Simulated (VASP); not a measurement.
# Sn7Pd8 (a cell with a defect) in VASP: a series of runs, part 2 of 2

VASP 6.6.1. The steps go on from the part before.

**3. Single point, PBE**

INCAR reads:

```
SYSTEM = Sn7Pd8
ALGO = Fast
EDIFF = 1E-7
ENCUT = 520
GGA = PE
ISIF = 2
ISMEAR = 1
LASPH = .TRUE.
LCHARG = .TRUE.
LELF = .TRUE.
LREAL = Auto
LVHAR = .TRUE.
LWAVE = .FALSE.
NBANDS = 102
NELM = 100
PREC = Accurate
SIGMA = 0.15
```

KPOINTS reads:

```
k-points
0
G
  2 2 2
  0 0 0
```

POSCAR reads:

```
Sn7Pd8
1.0
    6.3845053100      0.0000000000      0.0000000000
    0.0000000000      7.8111538800      0.0000000000
    0.0000000000      0.0000000000      6.1922618800
Sn Pd
7 8
Direct
    0.5978099813      0.1330076217      0.1474172149
    0.9298638989      0.1244370569      0.7104980515
    0.0833886063      0.3832650138      0.2946033348
    0.3815319875      0.3573748569      0.8193576270
    0.5781282685      0.6473265125      0.2008132124
    0.1117449145      0.8613130791      0.3428241636
    0.7101749908      0.6607854716      0.7105775055
    0.1892848296      0.1058910134      0.0381170895
    0.3130137580      0.1414758968      0.4907441027
    0.6955779319      0.3549186257      0.4869818264
    0.8105196485      0.4021804010      0.9688483976
    0.1941835647      0.6331979981     -0.0003378410
    0.3126397274      0.6045275861      0.5268370530
    0.6891075794      0.9291497916      0.4717486206
    0.8406743733      0.8737669370      1.0090096513
```

Potentials or basis: VASP PAW PBE potentials, release 64 (Sn_d, Pd).

Started as:

```
> cat potpaw_PBE.64/Sn_d/POTCAR potpaw_PBE.64/Pd/POTCAR > POTCAR
> mpirun -np 1 vasp_std > vasp.out
```

OUTCAR:

```text
SYSTEM = Sn7Pd8
   EDIFF = 1E-7
   ENCUT = 520
   GGA = PE
   ISIF = 2
   ISMEAR = 1
   LASPH = .TRUE.
   LREAL = Auto
   NELM = 100
   PREC = Accurate

 ion  position               nearest neighbor table
   1  0.598  0.133  0.147-  14 2.63  15 2.69   8 2.70  11 2.74  10 2.80   9 2.80   4 3.02   2 3.44

   2  0.930  0.124  0.710-  14 2.62   8 2.62  10 2.72  15 2.75  11 2.80   9 2.80   6 3.28   3 3.42
                             1 3.44   4 3.48
   3  0.083  0.383  0.295-  11 2.67   9 2.68  13 2.68  10 2.76  12 2.77   8 2.77   2 3.42   4 3.51
                             6 3.75
[... 1075 lines left out ...]
      direct lattice vectors                 reciprocal lattice vectors
     6.384505310  0.000000000  0.000000000     0.156629206  0.000000000  0.000000000
     0.000000000  7.811153880  0.000000000     0.000000000  0.128022059  0.000000000
     0.000000000  0.000000000  6.192261880     0.000000000  0.000000000  0.161491878

 POSITION                                       TOTAL-FORCE (eV/Angst)
 -----------------------------------------------------------------------------------
      3.81672      1.03894      0.91285        -0.063723     -0.009831     -0.018370
      5.93672      0.97200      4.39959        -0.026451     -0.046374     -0.016142
      0.53239      2.99374      1.82426         0.017084      0.066204      0.100358
      2.43589      2.79151      5.07368         0.007154      0.063114      0.026711
      3.69106      5.05637      1.24349        -0.096161      0.008143     -0.130346
      0.71344      6.72785      2.12286        -0.025775      0.015400     -0.036619
      4.53412      5.16150      4.40008         0.360460     -0.137318     -0.129925
      1.20849      0.82713      0.23603        -0.079579      0.069029      0.041060
      1.99844      1.10509      3.03882        -0.006132     -0.000564      0.017023
      4.44092      2.77232      3.01552        -0.011320     -0.020610     -0.000864
      5.17477      3.14149      5.99936         0.019360     -0.079570      0.065250
      1.23977      4.94601      6.19017        -0.097464     -0.013832     -0.003716
      1.99605      4.72206      3.26231         0.074180      0.102744      0.052130
      4.39961      7.25773      2.92119        -0.044148     -0.036712      0.026894
      5.36729      6.82513      0.05579        -0.027487      0.020179      0.006558
 -----------------------------------------------------------------------------------
    total drift:                               -0.013142     -0.015810      0.008801

  FREE ENERGIE OF THE ION-ELECTRON SYSTEM (eV)
  ---------------------------------------------------
  free  energy   TOTEN  =       -74.2376757628 eV

  energy  without entropy=      -74.2418890838  energy(sigma->0) =      -74.23908020
```

OSZICAR:

```text
N       E                     dE             d eps       ncg     rms          rms(c)
DAV:   1     0.261420665111E+04    0.26142E+04   -0.77130E+04  1750   0.257E+03
DAV:   2     0.448881355469E+03   -0.21653E+04   -0.21124E+04  1632   0.809E+02
DAV:   3    -0.262241855635E+02   -0.47511E+03   -0.44694E+03  1662   0.264E+02
DAV:   4    -0.738647625405E+02   -0.47641E+02   -0.45459E+02  1936   0.874E+01
[... 11 lines left out ...]
RMM:  16    -0.742376765066E+02    0.71083E-06   -0.60025E-06  2388   0.818E-03    0.247E-03
RMM:  17    -0.742376762856E+02    0.22093E-06   -0.18115E-06  2147   0.395E-03    0.193E-03
RMM:  18    -0.742376760255E+02    0.26015E-06   -0.50950E-07  1611   0.230E-03    0.778E-04
RMM:  19    -0.742376758413E+02    0.18414E-06   -0.17374E-07  1031   0.126E-03    0.308E-04
RMM:  20    -0.742376757628E+02    0.78522E-07   -0.97053E-08   986   0.110E-03
   1 F= -.74237676E+02 E0= -.74239080E+02  d E =0.421332E-02
```

Wall time 4.7 min (1 thread of AMD EPYC 9R45 (Zen 5), shared host); peak memory 0.41 GiB.

Results:

* Free energy: -74.2377 eV
* Pressure: 1.6 GPa
* Largest force: 0.407 eV/Å
* Band gap on the k mesh: none (metal or under the smearing width)

Forces on the atoms (eV/Å):
```
Sn  -0.064 -0.010 -0.018
Sn  -0.026 -0.046 -0.016
Sn   0.017  0.066  0.100
Sn   0.007  0.063  0.027
Sn  -0.096  0.008 -0.130
Sn  -0.026  0.015 -0.037
Sn   0.360 -0.137 -0.130
Pd  -0.080  0.069  0.041
Pd  -0.006 -0.001  0.017
Pd  -0.011 -0.021 -0.001
Pd   0.019 -0.080  0.065
Pd  -0.097 -0.014 -0.004
Pd   0.074  0.103  0.052
Pd  -0.044 -0.037  0.027
Pd  -0.027  0.020  0.007
```

Caveat: the k mesh is coarse (spacing up to 0.51 Å⁻¹), so the values aren't converged.
